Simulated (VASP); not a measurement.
# CsGeBr3 (R3m) in VASP: a series of runs

The runs below take CsGeBr3 through relaxation of cell and atoms, with r2SCAN, PBEsol, LDA.

Program: VASP 6.6.1. These are calculated values, not measurements. Logs are shortened: lines on timing, memory, paths and dates and some standing lists are left out, and cuts for length are marked.

## 1. The structure

It takes space group R3m (No. 160, trigonal). Conventional cell: a = 7.939 Å, b = 7.939 Å, c = 10.005 Å, α = 90.00°, β = 90.00°, γ = 120.00°. Cs (site symmetry 3m) is surrounded by 12 Br at 3.97 to 4.09 Å. Ge (site symmetry 3m) has 3 Br at 2.55 Å as nearest neighbours. Around Br (site symmetry m) lie 1 Ge at 2.55 Å.

The cell comes from a database or a generator and needn't be the stable form of this composition.

## 2. Relaxation of cell and atoms, r2SCAN

Contents of INCAR:

```
SYSTEM = CsGeBr3
ALGO = Normal
EDIFF = 1E-6
EDIFFG = -0.01
ENCUT = 600
IBRION = 2
ISIF = 3
ISMEAR = 0
KPAR = 2
LASPH = .True.
LCHARG = .False.
LMIXTAU = .True.
LREAL = .False.
LWAVE = .False.
METAGGA = R2SCAN
NELM = 80
NSW = 90
PREC = Accurate
SIGMA = 0.03
```

Contents of KPOINTS:

```
k-points
0
Gamma
  6 6 5
  0 0 0
```

Contents of POSCAR:

```
CsGeBr3
1.0
    3.9692828316      2.2916665113      3.3349688208
   -3.9692828316      2.2916665113      3.3349688208
    0.0000000000     -4.5833330226      3.3349688208
Cs Ge Br
1 1 3
Direct
    0.0013040400      0.0013040400      0.0013040400
    0.4770829100      0.4770829100      0.4770829100
    0.0286681300      0.5054724600      0.5054724600
    0.5054724600      0.5054724600      0.0286681300
    0.5054724600      0.0286681300      0.5054724600
```

Potentials or basis: VASP PAW PBE potentials, release 64 (Cs_sv, Ge_d, Br).

Run with:

```console
> cat potpaw_PBE.64/Cs_sv/POTCAR potpaw_PBE.64/Ge_d/POTCAR potpaw_PBE.64/Br/POTCAR > POTCAR
> mpirun -np 2 vasp_std > vasp.out
```

OUTCAR:

```text
SYSTEM = CsGeBr3
   EDIFF = 1E-6
   EDIFFG = -0.01
   ENCUT = 600
   IBRION = 2
   ISIF = 3
   ISMEAR = 0
   LASPH = .True.
   LREAL = .False.
   METAGGA = R2SCAN
   NELM = 80
   NSW = 90
   PREC = Accurate

 ion  position               nearest neighbor table
   1  0.001  0.001  0.001-
   2  0.477  0.477  0.477-   4 2.55   3 2.55   5 2.55
   3  0.029  0.505  0.505-   2 2.55
   4  0.505  0.505  0.029-   2 2.55
   5  0.505  0.029  0.505-   2 2.55

  LATTYP: Found a trigonal (rhomboedric) cell.
 ALAT       =     5.6682412292
 COS(alpha) =     0.0192519852

  Lattice vectors:

 A1 = (   3.9692828316,   2.2916665113,   3.3349688208)
 A2 = (  -3.9692828316,   2.2916665113,   3.3349688208)
 A3 = (   0.0000000000,  -4.5833330226,   3.3349688208)

Analysis of symmetry for initial positions (statically):
=====================================================================
 Subroutine PRICEL returns:
 Original cell was already a primitive cell.

 Routine SETGRP: Setting up the symmetry group for a
 trigonal (rhombohedral) supercell.

 Subroutine GETGRP returns: Found  6 space group operations
 (whereof  6 operations were pure point group operations)
 out of a pool of 12 trial point group operations.

The static configuration has the point symmetry C_3v.

Analysis of symmetry for dynamics (positions and initial velocities):
=====================================================================
 Subroutine PRICEL returns:
 Original cell was already a primitive cell.

 Routine SETGRP: Setting up the symmetry group for a
 trigonal (rhombohedral) supercell.

 Subroutine GETGRP returns: Found  6 space group operations
 (whereof  6 operations were pure point group operations)
 out of a pool of 12 trial point group operations.

The dynamic configuration has the point symmetry C_3v.

 Subroutine INISYM returns: Found  6 space group operations
 (whereof  6 operations are pure point group operations),
 and found     1 'primitive' translations

----------------------------------------------------------------------------------------

                                     Primitive cell

  volume of cell :     182.0147

  direct lattice vectors                    reciprocal lattice vectors
     3.969282832  2.291666511  3.334968821     0.125967340  0.072727278  0.099950959
    -3.969282832  2.291666511  3.334968821    -0.125967340  0.072727278  0.099950959
     0.000000000 -4.583333023  3.334968821     0.000000000 -0.145454555  0.099950959
[... 123 lines left out ...]
   NELECT =      44.0000    total number of electrons
   NUPDOWN=      -1.0000    fix difference up-down
   EMIN   =  10.00;   EMAX   =-10.00  energy-range for DOS
   EFERMI =   0.00;   METHOD = LEGACY
   ISMEAR =     0;   SIGMA  =   0.03  broadening in eV -4-tet -1-fermi 0-gaus
   EFERMI_NEDOS =   21; number of points for ismear=-14 and -15
   IALGO  =     38    algorithm
   IMIX   =      4    mixing-type and parameters
     AMIX     =   0.40;   BMIX     =  1.00
     AMIX_MAG =   1.60;   BMIX_MAG =  1.00
  volume/ion in A,a.u.               =      36.40       245.66
  Fermi-wavevector in a.u.,A,eV,Ry     =   1.019820  1.927181 14.150508  1.040033
  Thomas-Fermi vector in A             =   2.153355
   LORBIT       =      0    0 simple, 1 ext, 2 COOP (PROOUT), +10 PAW based schemes
   METAGGA = R2SCAN    functional components
   LHFCALC =     F    Hartree Fock is set to
   AEXX    =    0.0000 exact exchange contribution
   IVDW    =     0    specifies the selected vdW correction
   LEPSILON=     F    determine dielectric tensor
   LRPA    =     F    only Hartree local field effects (RPA)
 conjugate gradient relaxation of ions
 non-spin polarized calculation
 Gauss-broadening in eV      SIGMA  =   0.03
  energy-cutoff  :      600.00
  volume of cell :      182.01
 maximum number of plane-waves:      6097
 NGX is ok and might be reduce to    48
   NGX = 23   NGY = 23   NGZ = 23

--------------------------------------- Ionic step        1  -------------------------------------------

 number of electron      43.9999998 magnetization

 Free energy of the ion-electron system (eV)
  ---------------------------------------------------
  ext. energy  EPLUGINS =         0.00000000
  ---------------------------------------------------
  free energy    TOTEN  =       -84.88754488 eV

  energy without entropy =      -84.88754488  energy(sigma->0) =      -84.88754488

------------------------ aborting loop because EDIFF is reached ----------------------------------------

  FORCE on cell =-STRESS in cart. coord.  units (eV):
  Direction    XX          YY          ZZ          XY          YZ          ZX
  --------------------------------------------------------------------------------------
  -------------------------------------------------------------------------------------
  Total       -0.0320745     -0.0320745      0.0889710     -0.0000000     -0.0000000      0.0000000
  in kB       -0.2823342     -0.2823342      0.7831638     -0.0000000     -0.0000000      0.0000000
  external PRESSURE =       0.0728318 kB  Pullay stress =       0.0000000 kB
[... 104 lines left out ...]
--------------------------------------- Ionic step        4  -------------------------------------------

 number of electron      43.9999999 magnetization

 Free energy of the ion-electron system (eV)
  ---------------------------------------------------
  ext. energy  EPLUGINS =         0.00000000
  ---------------------------------------------------
  free energy    TOTEN  =       -84.88817810 eV

  energy without entropy =      -84.88817810  energy(sigma->0) =      -84.88817810

 E-fermi :   1.0967     XC(G=0):  -8.3171

 val. band max:        0.9578780109   @ k =   0.5000   0.5000   0.4000
 cond. band min:       2.7741960327   @ k =   0.5000   0.5000   0.4000
 fundamental gap:      1.8163180218
 Fermi energy:         1.0967242479

 k-point     1 :       0.0000    0.0000    0.0000
  band No.  band energies     occupation
      1     -24.4643      2.00000
      2     -24.4643      2.00000
      3     -24.4347      2.00000
      4     -24.4347      2.00000
      5     -24.4192      2.00000
      6     -20.9901      2.00000
[... 685 lines left out ...]
     25       5.5722      0.00000
     26       5.9040      0.00000

 [... further k-points ...]

------------------------ aborting loop because EDIFF is reached ----------------------------------------

  FORCE on cell =-STRESS in cart. coord.  units (eV):
  Direction    XX          YY          ZZ          XY          YZ          ZX
  --------------------------------------------------------------------------------------
  -------------------------------------------------------------------------------------
  Total        0.0348876      0.0348876      0.0455376      0.0000000      0.0000000      0.0000000
  in kB        0.3061681      0.3061681      0.3996316      0.0000000      0.0000000      0.0000000
  external PRESSURE =       0.3373226 kB  Pullay stress =       0.0000000 kB
[... 20 lines left out ...]
  FREE ENERGIE OF THE ION-ELECTRON SYSTEM (eV)
  ---------------------------------------------------
  free  energy   TOTEN  =       -84.8881781020 eV

  energy  without entropy=      -84.8881781020  energy(sigma->0) =      -84.88817810

 reached required accuracy - stopping structural energy minimisation
```

It took 43 min on 2 MPI ranks of AMD EPYC 7R43 (Zen 3), shared host; peak memory 0.56 GiB.

Results:

* Free energy: -84.8882 eV
* Relaxed volume: 36.51 Å³/atom
* Relaxed cell: a = 5.674 Å, b = 5.674 Å, c = 5.674 Å, α = 88.67°, β = 88.67°, γ = 88.67°
* Space group after relaxing (to 0.05 Å): R3m (No. 160)
* Energy gained by relaxing: 0.1 meV/atom
* Ionic steps: 4
* Pressure after relaxing: 0.0 GPa
* Largest force after relaxing: 0.003 eV/Å
* Band gap on the k mesh: 1.82 eV, direct

Forces on the atoms (eV/Å):
```
Cs   0.000  0.000  0.002
Ge   0.000  0.000 -0.003
Br   0.000  0.000  0.001
Br   0.000  0.000  0.001
Br   0.000  0.000  0.001
```

Step by step:
```
step  energy change (eV)  largest force (eV/Å)  pressure (GPa)  volume (Å³)
   1              0.0000                0.0236            0.01       182.01
   2             -0.0002                0.0169            0.03       182.06
   3             -0.0005                0.0094            0.07       182.19
   4             -0.0006                0.0031            0.03       182.57
```

Final structure:
```cif
data_structure
_symmetry_space_group_name_H-M 'P 1'
_symmetry_Int_Tables_number 1
_cell_length_a 5.6744
_cell_length_b 5.6744
_cell_length_c 5.6744
_cell_angle_alpha 88.673
_cell_angle_beta 88.673
_cell_angle_gamma 88.673
_cell_volume 182.57
loop_
_atom_site_label
_atom_site_type_symbol
_atom_site_fract_x
_atom_site_fract_y
_atom_site_fract_z
_atom_site_occupancy
Cs1 Cs 0.00139 0.00139 0.00139 1
Ge1 Ge 0.47672 0.47672 0.47672 1
Br1 Br 0.02951 0.50519 0.50519 1
Br2 Br 0.50519 0.50519 0.02951 1
Br3 Br 0.50519 0.02951 0.50519 1
```

Caveat: the PAW data sets were made with another functional, which shifts forces and pressure a little; spin-orbit coupling is left out, which moves the levels of the heavy elements; an odd mesh through Γ misses points on the zone boundary, where band edges often lie.

## 3. Relaxation of cell and atoms, r2SCAN

This run uses another cell than the first one, of 36.51 Å³/atom, 1.003 times its volume.

Edit INCAR of step 2 so:

```diff
@@ -2,4 +2,4 @@
 ALGO = Normal
-EDIFF = 1E-6
-EDIFFG = -0.01
+EDIFF = 1E-7
+EDIFFG = -0.005
 ENCUT = 600
```

KPOINTS is that of step 2.

Contents of POSCAR:

```
CsGeBr3                                 
1.0
    3.9656822908      2.2895877381      3.3511570017
   -3.9656822908      2.2895877381      3.3511570017
    0.0000000000     -4.5791754762      3.3511570017
  Cs              Ge              Br            
     1     1     3
Direct
     0.0013920508307505    0.0013920508307505    0.0013920508307505
     0.4767221166207501    0.4767221166207501    0.4767221166207501
     0.0295081611579736    0.5051888356952633    0.5051888356952633
     0.5051888356952633    0.5051888356952633    0.0295081611579736
     0.5051888356952633    0.0295081611579736    0.5051888356952633
```

Potentials or basis: VASP PAW PBE potentials, release 64 (Cs_sv, Ge_d, Br).

Run with:

```console
> cat potpaw_PBE.64/Cs_sv/POTCAR potpaw_PBE.64/Ge_d/POTCAR potpaw_PBE.64/Br/POTCAR > POTCAR
> mpirun -np 2 vasp_std > vasp.out
```

Wall time 64 min (2 MPI ranks of AMD EPYC 7R43 (Zen 3), shared host); peak memory 0.57 GiB.

The run converged. Its results:

```yaml
Free_energy: -84.8883 eV
Relaxed_volume: 36.63 Å³/atom
Relaxed_cell: a = 5.681 Å, b = 5.681 Å, c = 5.681 Å, α = 88.64°, β = 88.64°, γ = 88.64°
Space_group_after_relaxing_to_0.05_Å: R3m (No. 160)
Energy_gained_by_relaxing: 0.0 meV/atom
Ionic_steps: 6
Pressure_after_relaxing: 0.0 GPa
Band_gap_on_the_k_mesh: 1.83 eV, direct
```

Final structure:
```
Cs Ge Br
1.0
     3.96886    2.29142    3.35693
    -3.96886    2.29142    3.35693
     0.00000   -4.58285    3.35693
Cs Ge Br
1 1 3
Direct
  0.00146 0.00146 0.00146
  0.47641 0.47641 0.47641
  0.02974 0.50520 0.50520
  0.50520 0.50520 0.02974
  0.50520 0.02974 0.50520
```

Levels at points of the mesh, in eV from the valence-band top:
```
           k point  band 19  band 20  band 21  band 22  band 23  band 24  band 25  band 26
(0.00, 0.00, 0.00)    -2.32    -2.20    -2.20    -2.14     3.74     4.46     4.46     4.73
(0.50, 0.00, 0.00)    -2.48    -2.45    -2.33    -1.46     2.67     5.12     5.27     5.49
(0.50, 0.50, 0.00)    -2.54    -2.50    -1.85    -0.60     2.21     2.38     5.18     5.91
```

Caveat: the PAW data sets were made with another functional, which shifts forces and pressure a little; spin-orbit coupling is left out, which moves the levels of the heavy elements; an odd mesh through Γ misses points on the zone boundary, where band edges often lie.

## 4. Relaxation of cell and atoms, PBEsol

Contents of INCAR:

```
PREC = Accurate
ENCUT = 600
EDIFF = 1E-6
ISMEAR = 0
SIGMA = 0.03
LREAL = False
LASPH = True
NELM = 80
ALGO = Normal
ISIF = 3
LWAVE = False
LCHARG = False
GGA = PS
IBRION = 2
NSW = 90
EDIFFG = -0.01
KPAR = 2
```

Contents of KPOINTS:

```
regular mesh
0
Gamma
  6 6 5
```

Contents of POSCAR:

```
CsGeBr3
1.0
    3.9692828316      2.2916665113      3.3349688208
   -3.9692828316      2.2916665113      3.3349688208
    0.0000000000     -4.5833330226      3.3349688208
Cs Ge Br
1 1 3
Direct
    0.0013040400      0.0013040400      0.0013040400
    0.4770829100      0.4770829100      0.4770829100
    0.0286681300      0.5054724600      0.5054724600
    0.5054724600      0.5054724600      0.0286681300
    0.5054724600      0.0286681300      0.5054724600
```

Run with:

```console
> cat potpaw_PBE.64/Cs_sv/POTCAR potpaw_PBE.64/Ge_d/POTCAR potpaw_PBE.64/Br/POTCAR > POTCAR
> mpirun -np 2 vasp_std > vasp.out
```

It took 15 min on 2 MPI ranks of Intel Xeon Platinum 8488C (Sapphire Rapids), shared host; peak memory 0.57 GiB.

The run converged. Its results:

```yaml
Free_energy: -17.0432 eV
Relaxed_volume: 33.58 Å³/atom
Relaxed_cell: a = 5.517 Å, b = 5.517 Å, c = 5.517 Å, α = 89.49°, β = 89.49°, γ = 89.49°
Space_group_after_relaxing_to_0.05_Å: R3m (No. 160)
Energy_gained_by_relaxing: 9.5 meV/atom
Ionic_steps: 14
Pressure_after_relaxing: 0.0 GPa
Largest_force_after_relaxing: 0.009 eV/Å
Band_gap_on_the_k_mesh: 1.02 eV, direct
```

Forces in eV/Å, atoms in the order of the input:
```
Cs   0.000  0.000  0.009
Ge   0.000  0.000  0.007
Br  -0.004 -0.002 -0.005
Br   0.000  0.005 -0.005
Br   0.004 -0.002 -0.005
```

The path:
| step | energy change (eV) | largest force (eV/Å) | pressure (GPa) | volume (Å³) |
| --- | --- | --- | --- | --- |
| 1 | 0.0000 | 0.1416 | -0.66 | 182.01 |
| 2 | -0.0140 | 0.2323 | -0.30 | 178.08 |
| 3 | -0.0193 | 0.3559 | 0.26 | 172.95 |
| 4 | -0.0287 | 0.2727 | 0.27 | 171.28 |
| 5 | -0.0411 | 0.1085 | 0.39 | 166.58 |
| 6 | -0.0413 | 0.0920 | 0.46 | 165.59 |
| 7 | -0.0466 | 0.0215 | 0.00 | 168.40 |
| 8 | -0.0466 | 0.0170 | -0.09 | 168.63 |
| 9 | -0.0466 | 0.0195 | -0.03 | 168.49 |
| 10 | -0.0466 | 0.0185 | -0.08 | 168.55 |
| 11 | -0.0470 | 0.0228 | 0.01 | 168.02 |
| 12 | -0.0471 | 0.0258 | 0.05 | 167.71 |
| 13 | -0.0474 | 0.0165 | 0.01 | 167.81 |
| 14 | -0.0476 | 0.0090 | -0.03 | 167.92 |

Final structure:
```
Cs Ge Br
1.0
     3.88390    2.24237    3.21343
    -3.88390    2.24237    3.21343
     0.00000   -4.48474    3.21343
Cs Ge Br
1 1 3
Direct
  0.00165 0.00165 0.00165
  0.48700 0.48700 0.48700
  0.01667 0.50634 0.50634
  0.50634 0.50634 0.01667
  0.50634 0.01667 0.50634
```

Levels at points of the mesh, in eV from the valence-band top:
| k point | band 19 | band 20 | band 21 | band 22 | band 23 | band 24 | band 25 | band 26 |
| --- | --- | --- | --- | --- | --- | --- | --- | --- |
| (0.00, 0.00, 0.00) | -2.39 | -2.16 | -2.16 | -2.15 | 3.11 | 3.81 | 3.81 | 4.27 |
| (0.50, 0.00, 0.00) | -2.58 | -2.42 | -2.37 | -1.51 | 1.96 | 4.74 | 4.98 | 5.16 |
| (0.50, 0.50, 0.00) | -2.69 | -2.63 | -1.78 | -0.56 | 1.50 | 1.57 | 4.90 | 5.36 |

Caveat: the PAW data sets were made with another functional, which shifts forces and pressure a little; spin-orbit coupling is left out, which moves the levels of the heavy elements; an odd mesh through Γ misses points on the zone boundary, where band edges often lie.

## 5. Relaxation of cell and atoms, PBEsol

This run uses another cell than the first one, of 33.58 Å³/atom, 0.923 times its volume.

Edit INCAR of step 4 so:

```diff
@@ -2,3 +2,3 @@
 ENCUT = 600
-EDIFF = 1E-6
+EDIFF = 1E-7
 ISMEAR = 0
@@ -15,3 +15,3 @@
 NSW = 90
-EDIFFG = -0.01
+EDIFFG = -0.005
 KPAR = 2
```

KPOINTS is that of step 4.

Contents of POSCAR:

```
CsGeBr3                                 
1.0
    3.8838984434      2.2423698118      3.2134265232
   -3.8838984434      2.2423698118      3.2134265232
    0.0000000000     -4.4847396235      3.2134265232
  Cs              Ge              Br            
     1     1     3
Direct
     0.0016487458473429    0.0016487458473429    0.0016487458473429
     0.4870035179735937    0.4870035179735937    0.4870035179735937
     0.0166678609126585    0.5063399376332030    0.5063399376332024
     0.5063399376332024    0.5063399376332024    0.0166678609126589
     0.5063399376332030    0.0166678609126585    0.5063399376332024
```

Run with:

```console
> cat potpaw_PBE.64/Cs_sv/POTCAR potpaw_PBE.64/Ge_d/POTCAR potpaw_PBE.64/Br/POTCAR > POTCAR
> mpirun -np 2 vasp_std > vasp.out
```

It took 13 min on 2 MPI ranks of Intel Xeon Platinum 8488C (Sapphire Rapids), shared host; peak memory 0.55 GiB.

Results (log left out):

| Quantity | Value |
| --- | --- |
| Free energy | -17.0423 eV |
| Relaxed volume | 33.44 Å³/atom |
| Relaxed cell | a = 5.509 Å, b = 5.509 Å, c = 5.509 Å, α = 89.51°, β = 89.51°, γ = 89.51° |
| Space group after relaxing (to 0.05 Å) | R3m (No. 160) |
| Energy gained by relaxing | 0.0 meV/atom |
| Ionic steps | 14 |
| Pressure after relaxing | 0.0 GPa |
| Largest force after relaxing | 0.005 eV/Å |
| Band gap on the k mesh | 0.99 eV, direct |

Forces in eV/Å, atoms in the order of the input:
```
Cs   0.000  0.000  0.005
Ge   0.000  0.000 -0.003
Br   0.001  0.001  0.000
Br   0.000 -0.002  0.000
Br  -0.001  0.001  0.000
```

Step by step:
```
step  energy change (eV)  largest force (eV/Å)  pressure (GPa)  volume (Å³)
   1              0.0000                0.0091           -0.03       167.92
   2              0.0000                0.0089            0.00       167.78
   3              0.0000                0.0100            0.01       167.67
   4              0.0000                0.0124            0.04       167.45
   5             -0.0001                0.0119            0.01       167.57
   6             -0.0001                0.0117            0.04       167.51
   7             -0.0001                0.0121            0.02       167.55
   8             -0.0001                0.0094            0.01       167.53
   9             -0.0001                0.0076            0.00       167.48
  10             -0.0002                0.0093           -0.02       167.36
  11             -0.0002                0.0064           -0.01       167.40
  12             -0.0002                0.0059            0.00       167.26
  13             -0.0002                0.0055            0.01       167.17
  14             -0.0002                0.0047            0.00       167.19
```

Final structure:
```
Cs Ge Br
1.0
     3.87893    2.23950    3.20777
    -3.87893    2.23950    3.20777
     0.00000   -4.47900    3.20777
Cs Ge Br
1 1 3
Direct
  0.00260 0.00260 0.00260
  0.48770 0.48770 0.48770
  0.01537 0.50616 0.50616
  0.50616 0.50616 0.01537
  0.50616 0.01537 0.50616
```

Levels at points of the mesh, in eV from the valence-band top:
```
           k point  band 18  band 19  band 20  band 21  band 22  band 23  band 24  band 25  band 26
(0.00, 0.00, 0.00)    -2.45    -2.40    -2.16    -2.16    -2.16     3.11     3.80     3.80     4.28
(0.50, 0.00, 0.00)    -2.66    -2.60    -2.42    -2.37    -1.51     1.94     4.75     5.00     5.17
(0.50, 0.50, 0.00)    -2.79    -2.70    -2.64    -1.78    -0.56     1.48     1.54     4.91     5.37
```

Caveat: the PAW data sets were made with another functional, which shifts forces and pressure a little; spin-orbit coupling is left out, which moves the levels of the heavy elements; an odd mesh through Γ misses points on the zone boundary, where band edges often lie.

[end of part 1 of 2]
